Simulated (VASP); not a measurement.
# SrHI (P1) in VASP: a series of runs

The runs below take SrHI through single point, with PBEsol.

Everything below comes from runs of VASP 6.6.1. Logs are shortened: lines on timing, memory, paths and dates and some standing lists are left out, and cuts for length are marked.

## (1) The cell of the first run

The typed cell holds 18 atoms: a = 6.222 Å, b = 8.506 Å, c = 9.839 Å, α = 90.00°, β = 108.43°, γ = 90.00°.

## (2) Single point, PBEsol (dynamics (nvt langevin) at 800 K, volume x 1.02, from the last frame before)

INCAR

```
  PREC = Accurate
  ENCUT = 520
  EDIFF = 1E-7
  ISMEAR = -1
  SIGMA = 0.0689
  LREAL = Auto
  LASPH = T
  NELM = 100
  ALGO = Normal
  ISIF = 2
  LWAVE = F
  LCHARG = T
  GGA = PS
  LELF = T
  LVHAR = T
  NBANDS = 69
```

KPOINTS

```
Automatic mesh
0
Gamma
  2 1 2
  0.5 0 0.5
```

POSCAR

```
SrHI
1.0
   -4.3999478635      4.3999478635      0.0000000000
    0.0000000000      0.0000000000     -8.5059618958
   -4.3999478635     -8.7998957270      0.0000000000
Sr H I
6 6 6
Direct
    0.4953242783      0.8041487940      0.5027061839
    0.8301980948      0.8033554680      0.1648461957
    0.1671609959      0.8005658952      0.8323551658
   -0.0003428829      0.2016897114      0.5052981844
    0.3345435853      0.2004502278      0.1650564255
    0.6623346663      0.1967384783      0.8321548604
    0.3236905021      0.0151862895      0.6583518161
    0.6457910612     -0.0242974284      0.3078402386
   -0.0567965063      0.0223230485      0.0419879218
    0.1403477994      0.0028081480      0.3643784085
    0.5163646791      0.0133640382      0.0019446443
    0.8030024695      0.0011692975      0.6515615841
    0.4957417075      0.2983288699      0.4996448598
    0.8367193842      0.3010542525      0.1639738369
    0.1655295372      0.3018793208      0.8356970993
   -0.0015575942      0.7020185457      0.4943761610
    0.3340426703      0.7028965181      0.1699698928
    0.6660584983      0.6945128690      0.8338276832
```

Potentials or basis: VASP PAW PBE potentials, release 64 (Sr_sv, H, I).

Command:

```bash
cat potpaw_PBE.64/Sr_sv/POTCAR potpaw_PBE.64/H/POTCAR potpaw_PBE.64/I/POTCAR > POTCAR
mpirun -np 1 vasp_std > vasp.out
```

OUTCAR:

```text
PREC = Accurate
   ENCUT = 520
   EDIFF = 1E-7
   ISMEAR = -1
   LREAL = Auto
   LASPH = T
   NELM = 100
   ISIF = 2
   GGA = PS

 ion  position               nearest neighbor table
   1  0.495  0.804  0.503-  12 2.62  10 2.77   7 2.78   8 2.80  16 3.19  17 3.22  18 3.23  16 3.27
                            13 4.20  13 4.30   3 4.34   3 4.41   2 4.41   2 4.45   6 4.54   4 4.58
   2  0.830  0.803  0.165-   9 2.44   8 2.54  11 2.76  10 2.84  16 3.19  17 3.22  18 3.23  17 3.23
                            14 4.23  14 4.27   3 4.38   3 4.41   1 4.41   1 4.45   6 4.56   5 4.57
   3  0.167  0.801  0.832-   7 2.88  11 2.91  12 2.94  18 3.23  18 3.25  17 3.26  16 3.26  15 4.24
                            15 4.26   1 4.34   2 4.38   1 4.41   2 4.41   6 4.57   4 4.58   5 4.61
   4  1.000  0.202  0.505-  10 2.51   7 2.63  12 2.76  15 3.20  13 3.21  13 3.22  14 3.30  16 4.25
                            16 4.26   6 4.35   6 4.36   5 4.42   5 4.47   3 4.58   1 4.58   1 4.61
   5  0.335  0.200  0.165-  11 2.75   8 2.77   9 2.80  15 3.19  14 3.21  13 3.23  14 3.24  17 4.23
                            17 4.27   6 4.37   6 4.42   4 4.42   4 4.47   2 4.57   3 4.61   2 4.61
   6  0.662  0.197  0.832-  11 2.65   9 2.69   7 2.73  12 2.77  13 3.22  14 3.22  15 3.23  15 3.25
                            18 4.23  18 4.27   4 4.35   4 4.36   5 4.37   5 4.42   1 4.54   2 4.56
   7  0.324  0.015  0.658-   4 2.63   6 2.73   1 2.78   3 2.88
   8  0.646  0.976  0.308-   2 2.54   5 2.77   1 2.80
   9  0.943  0.022  0.042-   2 2.44   6 2.69   5 2.80
  10  0.140  0.003  0.364-   4 2.51   1 2.77   2 2.84
  11  0.516  0.013  0.002-   6 2.65   5 2.75   2 2.76   3 2.91
  12  0.803  0.001  0.652-   1 2.62   4 2.76   6 2.77   3 2.94
  13  0.496  0.298  0.500-   4 3.21   6 3.22   4 3.22   5 3.23   1 4.20   1 4.30
  14  0.837  0.301  0.164-   5 3.21   6 3.22   5 3.24   4 3.30   2 4.23   2 4.27
  15  0.166  0.302  0.836-   5 3.19   4 3.20   6 3.23   6 3.25   3 4.24   3 4.26
  16  0.998  0.702  0.494-   1 3.19   2 3.19   3 3.26   1 3.27   4 4.25   4 4.26
  17  0.334  0.703  0.170-   2 3.22   1 3.22   2 3.23   3 3.26   5 4.23   5 4.27
  18  0.666  0.695  0.834-   2 3.23   1 3.23   3 3.23   3 3.25   6 4.23   6 4.27

  LATTYP: Found a base centered orthorhombic cell.
 ALAT       =     6.2224659423
 B/A-ratio  =     3.0000000000
 C/A-ratio  =     1.3669760469

  Lattice vectors:

 A1 = (   8.7998957270,   4.3999478635,   0.0000000000)
 A2 = (  -4.3999478635,  -8.7998957270,   0.0000000000)
 A3 = (   0.0000000000,   0.0000000000,  -8.5059618958)

Analysis of symmetry for initial positions (statically):
=====================================================================
 Subroutine PRICEL returns:
 Original cell was already a primitive cell.

 Routine SETGRP: Setting up the symmetry group for a
 base centered orthorhombic supercell.

 Subroutine GETGRP returns: Found  1 space group operations
 (whereof  1 operations were pure point group operations)
 out of a pool of  8 trial point group operations.

The static configuration has the point symmetry C_1 .

Analysis of symmetry for dynamics (positions and initial velocities):
=====================================================================
 Subroutine PRICEL returns:
 Original cell was already a primitive cell.

 Routine SETGRP: Setting up the symmetry group for a
 base centered orthorhombic supercell.

 Subroutine GETGRP returns: Found  1 space group operations
 (whereof  1 operations were pure point group operations)
 out of a pool of  8 trial point group operations.

The dynamic configuration has the point symmetry C_1 .

 Subroutine INISYM returns: Found  1 space group operations
 (whereof  1 operations are pure point group operations),
 and found     1 'primitive' translations

----------------------------------------------------------------------------------------

                                     Primitive cell

  volume of cell :     494.0146

  direct lattice vectors                    reciprocal lattice vectors
    -4.399947863  4.399947863  0.000000000    -0.151516947  0.075758473  0.000000000
     0.000000000  0.000000000 -8.505961896     0.000000000  0.000000000 -0.117564599
    -4.399947863 -8.799895727  0.000000000    -0.075758473 -0.075758473  0.000000000

  length of vectors
     6.222465942  8.505961896  9.838582520     0.169401096  0.117564599  0.107138661

  position of ions in fractional coordinates (direct lattice)
     0.495324278  0.804148794  0.502706184
     0.830198095  0.803355468  0.164846196
     0.167160996  0.800565895  0.832355166
     0.999657117  0.201689711  0.505298184
     0.334543585  0.200450228  0.165056425
     0.662334666  0.196738478  0.832154860
[... 10 lines left out ...]
     0.334042670  0.702896518  0.169969893
     0.666058498  0.694512869  0.833827683

  ion indices of the primitive-cell ions
   primitive index   ion index
                 1           1
                 2           2
[... 47 lines left out ...]
   NGXF,Y,Z  is equivalent  to a cutoff of  25.65, 25.02, 27.04 a.u.
 SYSTEM =  unknown system
   PREC   = accura    normal or accurate (medium, high low for compatibility)
   ISTART =      0    job   : 0-new  1-cont  2-samecut
   ICHARG =      2    charge: 1-file 2-atom 10-const
   ISPIN  =      1    spin polarized calculation?
   LNONCOLLINEAR =      F non collinear calculations
   LSORBIT =      F    spin-orbit coupling
   LASPH  =      T    aspherical Exc in radial PAW
   ENCUT  =  520.0 eV  38.22 Ry    6.18 a.u.  11.57 15.82 18.29*2*pi/ulx,y,z
   NELM   =    100;   NELMIN=  2; NELMDL= -5     # of ELM steps
   EDIFF  = 0.1E-06   stopping-criterion for ELM
   LREAL  =      T    real-space projection
   EDIFFG = 0.1E-05   stopping-criterion for IOM
   NSW    =      0    number of steps for IOM
   IBRION =     -1    ionic relax: 0-MD 1-quasi-New 2-CG
   NFREE  =      0    steps in history (QN), initial steepest desc. (CG)
   ISIF   =      2    stress and relaxation
   ISYM   =      2    0-nonsym 1-usesym 2-fastsym
   POTIM  = 0.5000    time-step for ionic-motion
   TEBEG  =    0.0;   TEEND  =   0.0 temperature during run
   PSTRESS=    0.0 pullay stress
   NELECT =     108.0000    total number of electrons
   NUPDOWN=      -1.0000    fix difference up-down
   EMIN   =  10.00;   EMAX   =-10.00  energy-range for DOS
   EFERMI =   0.00;   METHOD = LEGACY
   ISMEAR =    -1;   SIGMA  =   0.07  broadening in eV -4-tet -1-fermi 0-gaus
   EFERMI_NEDOS =   21; number of points for ismear=-14 and -15
   IALGO  =     38    algorithm
   IMIX   =      4    mixing-type and parameters
     AMIX     =   0.40;   BMIX     =  1.00
     AMIX_MAG =   1.60;   BMIX_MAG =  1.00
  volume/ion in A,a.u.               =      27.45       185.21
  Fermi-wavevector in a.u.,A,eV,Ry     =   0.986210  1.863667 13.233171  0.972611
  Thomas-Fermi vector in A             =   2.117574
   LORBIT       =      0    0 simple, 1 ext, 2 COOP (PROOUT), +10 PAW based schemes
   GGA     = PS    functional components
   LHFCALC =     F    Hartree Fock is set to
   AEXX    =    0.0000 exact exchange contribution
   IVDW    =     0    specifies the selected vdW correction
   LEPSILON=     F    determine dielectric tensor
   LRPA    =     F    only Hartree local field effects (RPA)
 non-spin polarized calculation
  energy-cutoff  :      520.00
  volume of cell :      494.01
 maximum number of plane-waves:     13302
 NGX is ok and might be reduce to    48
   NGX = 23   NGY = 31   NGZ = 37

 number of electron     107.9999998 magnetization

 Free energy of the ion-electron system (eV)
  ---------------------------------------------------
  ext. energy  EPLUGINS =         0.00000000
  ---------------------------------------------------
  free energy    TOTEN  =       -59.40207348 eV

  energy without entropy =      -59.40207348  energy(sigma->0) =      -59.40207348

 E-fermi :   3.6513     XC(G=0):  -8.5004

 val. band max:        2.2111306179   @ k =   0.2500   0.0000   0.2500
 cond. band min:       5.0751936594   @ k =  -0.2500   0.0000   0.0000
 fundamental gap:      2.8640630415
 Fermi energy:         3.6513490844

 k-point     1 :       0.2500    0.0000    0.2500
  band No.  band energies     occupation
      1     -32.8260      2.00000
      2     -32.3814      2.00000
      3     -32.2640      2.00000
      4     -32.2615      2.00000
      5     -32.1968      2.00000
      6     -31.9661      2.00000
[... 265 lines left out ...]
     65       6.7491      0.00000
     66       6.8285      0.00000
 [bands above 66 left out]

------------------------ aborting loop because EDIFF is reached ----------------------------------------

  FORCE on cell =-STRESS in cart. coord.  units (eV):
  Direction    XX          YY          ZZ          XY          YZ          ZX
  --------------------------------------------------------------------------------------
  -------------------------------------------------------------------------------------
  Total        0.4105207      0.3170604     -7.4635530     -0.1121323      0.2751011      0.5590829
  in kB        1.3313918      1.0282836    -24.2056336     -0.3636650      0.8922019      1.8132055
  external PRESSURE =      -7.2819861 kB  Pullay stress =       0.0000000 kB

 VOLUME and BASIS-vectors are now :
 -----------------------------------------------------------------------------
  energy-cutoff  :      520.00
  volume of cell :      494.01
      direct lattice vectors                 reciprocal lattice vectors
    -4.399947863  4.399947863  0.000000000    -0.151516947  0.075758473  0.000000000
     0.000000000  0.000000000 -8.505961896     0.000000000  0.000000000 -0.117564599
    -4.399947863 -8.799895727  0.000000000    -0.075758473 -0.075758473  0.000000000

 POSITION                                       TOTAL-FORCE (eV/Angst)
 -----------------------------------------------------------------------------------
     -4.39128     -2.24436     -6.84006         0.061533      0.166211     -1.516142
     -4.37814      2.20220     -6.83331        -0.013229     -0.207439     -1.417828
     -4.39782     -6.58914     -6.80958         0.040645      0.175096     -1.282540
     -6.62172     -0.04813     -1.71556         0.142163      0.272004      1.394068
     -2.19821      0.01949     -1.70502        -0.145169     -0.087375      1.433620
     -6.57568     -4.40864     -1.67345        -0.024426     -0.202781      1.424850
[... 10 lines left out ...]
     -2.21763     -0.02595     -5.97881         0.316496      0.062024      0.832836
     -6.59942     -4.40697     -5.90750         0.012949      0.034153      0.714439
 -----------------------------------------------------------------------------------
    total drift:                                0.002634     -0.007345     -0.006918

  FREE ENERGIE OF THE ION-ELECTRON SYSTEM (eV)
  ---------------------------------------------------
  free  energy   TOTEN  =       -59.4020734827 eV

  energy  without entropy=      -59.4020734791  energy(sigma->0) =      -59.40207348
```

Run time: 3.4 min. Hardware: 1 thread of Intel Xeon 6975P-C (Granite Rapids), shared host; peak memory 0.55 GiB.

Results:

```yaml
Free_energy: -59.4021 eV
Pressure: -0.7 GPa
Largest_force: 1.526 eV/Å
Band_gap_on_the_k_mesh: 2.86 eV, indirect (least direct gap 2.92 eV)
```

Forces in eV/Å, atoms in the order of the input:
```
Sr   0.062  0.166 -1.516
Sr  -0.013 -0.207 -1.418
Sr   0.041  0.175 -1.283
Sr   0.142  0.272  1.394
Sr  -0.145 -0.087  1.434
Sr  -0.024 -0.203  1.425
H   -0.139 -0.182  0.180
H   -0.091 -0.231 -0.292
H   -0.097  0.748  0.210
H   -0.036  0.339  0.038
H    0.317 -0.097  0.141
H   -0.271 -0.060  0.023
I    0.027  0.100 -0.903
I   -0.020 -0.352 -1.113
I    0.062 -0.082 -0.822
I   -0.143 -0.395  0.955
I    0.316  0.062  0.833
I    0.013  0.034  0.714
```

Stress tensor (GPa, compression positive):
```
 0.13 -0.04  0.18
-0.04  0.10  0.09
 0.18  0.09 -2.42
```

Levels at points of the mesh, in eV from the valence-band top:
| k point | band 51 | band 52 | band 53 | band 54 | band 55 | band 56 | band 57 | band 58 |
| --- | --- | --- | --- | --- | --- | --- | --- | --- |
| (0.25, 0.00, 0.25) | -0.55 | -0.39 | -0.20 | 0.00 | 3.07 | 3.14 | 3.19 | 3.41 |

Caveat: the k points lie up to 0.74 Å⁻¹ apart; the PAW data sets were made with another functional, which shifts forces and pressure a little; spin-orbit coupling is left out, which moves the levels of the heavy elements.

## (3) Single point, PBEsol (dynamics (nvt langevin) at 800 K, volume x 1.02, from the last frame before)

INCAR

```
SYSTEM = SrHI
PREC = Accurate ; ENCUT = 520
EDIFF = 1E-6 ; ISMEAR = -1
SIGMA = 0.0689 ; LREAL = Auto
LASPH = .True. ; NELM = 100
ALGO = Normal ; ISIF = 2
LWAVE = .False. ; LCHARG = .True.
GGA = PS ; LELF = .True.
LVHAR = .True. ; NBANDS = 69
```

KPOINTS is that of step 2.

POSCAR

```
SrHI
1.0
   -4.3999478635      4.3999478635      0.0000000000
    0.0000000000      0.0000000000     -8.5059618958
   -4.3999478635     -8.7998957270      0.0000000000
Sr H I
6 6 6
Direct
    0.4894951941      0.8076489272      0.5058470545
    0.8261054705      0.8050192423      0.1621294211
    0.1709649046      0.8058019874      0.8346222381
   -0.0073101624      0.2022711859      0.5080513230
    0.3370580848      0.1960824679      0.1666483383
    0.6606841922      0.1965208662      0.8287752749
    0.3253117335      0.0382897318      0.6754703523
    0.6461935660     -0.0076480474      0.3282197982
   -0.0176035419      0.0115474301      0.0438972626
    0.1624420763      0.0343282751      0.3790009303
    0.5002767612     -0.0012242002     -0.0223738257
    0.7573034431      0.0188615940      0.6411572184
    0.4919104500      0.2982351709      0.4985412861
    0.8373126488      0.3001140884      0.1625951084
    0.1622094221      0.3039260029      0.8372712846
   -0.0026474556      0.7031408174      0.4905923283
    0.3359941328      0.7018105739      0.1711252853
    0.6654880370      0.6893855242      0.8354265658
```

Potentials or basis: VASP PAW PBE potentials, release 64 (Sr_sv, H, I).

Command:

```bash
cat potpaw_PBE.64/Sr_sv/POTCAR potpaw_PBE.64/H/POTCAR potpaw_PBE.64/I/POTCAR > POTCAR
mpirun -np 1 vasp_std > vasp.out
```

Wall time 3.2 min (1 thread of Intel Xeon 6975P-C (Granite Rapids), shared host); peak memory 0.56 GiB.

It converged, with:

| Property | Result |
| --- | --- |
| Free energy | -59.5088 eV |
| Pressure | -0.6 GPa |
| Largest force | 1.573 eV/Å |
| Band gap on the k mesh | 2.89 eV, indirect (least direct gap 2.93 eV) |

Forces in eV/Å, atoms in the order of the input:
```
Sr  -0.060  0.359 -1.531
Sr  -0.052 -0.100 -1.422
Sr  -0.047  0.090 -1.262
Sr   0.126  0.279  1.186
Sr  -0.122 -0.259  1.318
Sr   0.170 -0.231  1.243
H    0.057 -0.086  0.459
H    0.030  0.056 -0.093
H    0.057  0.538  0.171
H    0.108  0.415  0.456
H    0.025 -0.244  0.091
H   -0.523  0.010  0.223
I    0.079  0.015 -1.224
I    0.027 -0.287 -0.946
I   -0.055 -0.101 -0.857
I   -0.088 -0.555  0.770
I    0.251 -0.046  0.739
I    0.017  0.146  0.679
```

Stress tensor (GPa, compression positive):
```
 0.15 -0.03 -0.08
-0.03  0.03  0.24
-0.08  0.24 -2.11
```

Levels at points of the mesh, in eV from the valence-band top:
```tsv
k point	band 50	band 51	band 52	band 53	band 54	band 55	band 56	band 57	band 58	band 59
(0.25, 0.00, 0.25)	-0.66	-0.51	-0.31	-0.23	0.00	3.05	3.20	3.30	3.46	3.51
```

Caveat: the k points lie up to 0.74 Å⁻¹ apart; the PAW data sets were made with another functional, which shifts forces and pressure a little; spin-orbit coupling is left out, which moves the levels of the heavy elements. A k mesh can miss the band edges.

## (4) Single point, PBEsol (dynamics (nvt langevin) at 800 K, volume x 1.02, from the last frame before)

INCAR

```
SYSTEM = SrHI
PREC     = Accurate       ! precision mode
ENCUT    = 520            ! plane-wave cutoff, eV
EDIFF    = 1E-7           ! SCF threshold, eV
ISMEAR   = -1             ! smearing method
SIGMA    = 0.0689         ! smearing width, eV
LREAL    = Auto         
LASPH    = .True.         ! aspherical terms in the spheres
NELM     = 100            ! most SCF steps
ALGO     = Normal         ! electronic algorithm
ISIF     = 2              ! what is computed and relaxed
LWAVE    = .False.        ! write WAVECAR
LCHARG   = .False.        ! write CHGCAR
GGA      = PS             ! functional
NBANDS   = 69             ! bands
```

KPOINTS is that of step 3.

POSCAR

```
SrHI
1.0
   -4.3999478635      4.3999478635      0.0000000000
    0.0000000000      0.0000000000     -8.5059618958
   -4.3999478635     -8.7998957270      0.0000000000
Sr H I
6 6 6
Direct
    0.4795456065      0.8089141574      0.5037719541
    0.8238749138      0.8067613145      0.1630715535
    0.1740166832      0.8088551400      0.8365500640
   -0.0151595736      0.1993286616      0.5075210895
    0.3405160803      0.1926350036      0.1678181249
    0.6552673099      0.1930097995      0.8249915937
    0.3367281566      0.0013108453      0.6895794588
    0.6756338391     -0.0078386196      0.3757893013
    0.0275519174     -0.0023762157      0.0477796571
    0.2277337591      0.0344024584      0.3616841342
    0.5217851221     -0.0413971993     -0.0119570356
    0.8259922116      0.0183128025      0.6690825493
    0.4863632630      0.2989640715      0.4981481754
    0.8418585360      0.2983434479      0.1611933494
    0.1543598593      0.3040300476      0.8357582364
   -0.0027985938      0.7025393569      0.4899089111
    0.3391436398      0.6991098800      0.1730035651
    0.6668014617      0.6856796529      0.8355831586
```

Command:

```bash
cat potpaw_PBE.64/Sr_sv/POTCAR potpaw_PBE.64/H/POTCAR potpaw_PBE.64/I/POTCAR > POTCAR
mpirun -np 1 vasp_std > vasp.out
```

Run time: 3.2 min. Hardware: 1 thread of Intel Xeon 6975P-C (Granite Rapids), shared host; peak memory 0.56 GiB.

Results (log left out):

* Free energy: -59.7609 eV
* Pressure: -0.6 GPa
* Largest force: 1.569 eV/Å
* Band gap on the k mesh: 2.99 eV, indirect (least direct gap 3.03 eV)

Forces in eV/Å, atoms in the order of the input:
```
Sr  -0.475  0.449 -1.426
Sr  -0.152  0.260 -1.173
Sr   0.050  0.007 -1.174
Sr   0.045  0.314  1.379
Sr  -0.091 -0.383  1.314
Sr  -0.006 -0.192  1.252
H    0.109  0.105  0.050
H    0.212  0.406 -0.201
H    0.240  0.358  0.046
H    0.366 -0.128  0.387
H    0.065 -0.229 -0.444
H   -0.108 -0.106  0.153
I   -0.122 -0.073 -1.172
I    0.069 -0.294 -0.679
I   -0.300  0.021 -0.745
I    0.005 -0.596  0.836
I    0.162 -0.125  0.819
I   -0.068  0.207  0.779
```

Stress tensor (GPa, compression positive):
```
 0.21 -0.06  0.03
-0.06 -0.26  0.46
 0.03  0.46 -1.88
```

Levels at points of the mesh, in eV from the valence-band top:
```tsv
k point	band 50	band 51	band 52	band 53	band 54	band 55	band 56	band 57	band 58	band 59
(0.25, 0.00, 0.25)	-0.73	-0.56	-0.36	-0.26	0.00	3.16	3.23	3.35	3.47	3.53
```

Caveat: the k points lie up to 0.74 Å⁻¹ apart; the PAW data sets were made with another functional, which shifts forces and pressure a little; spin-orbit coupling is left out, which moves the levels of the heavy elements. A k mesh can miss the band edges.
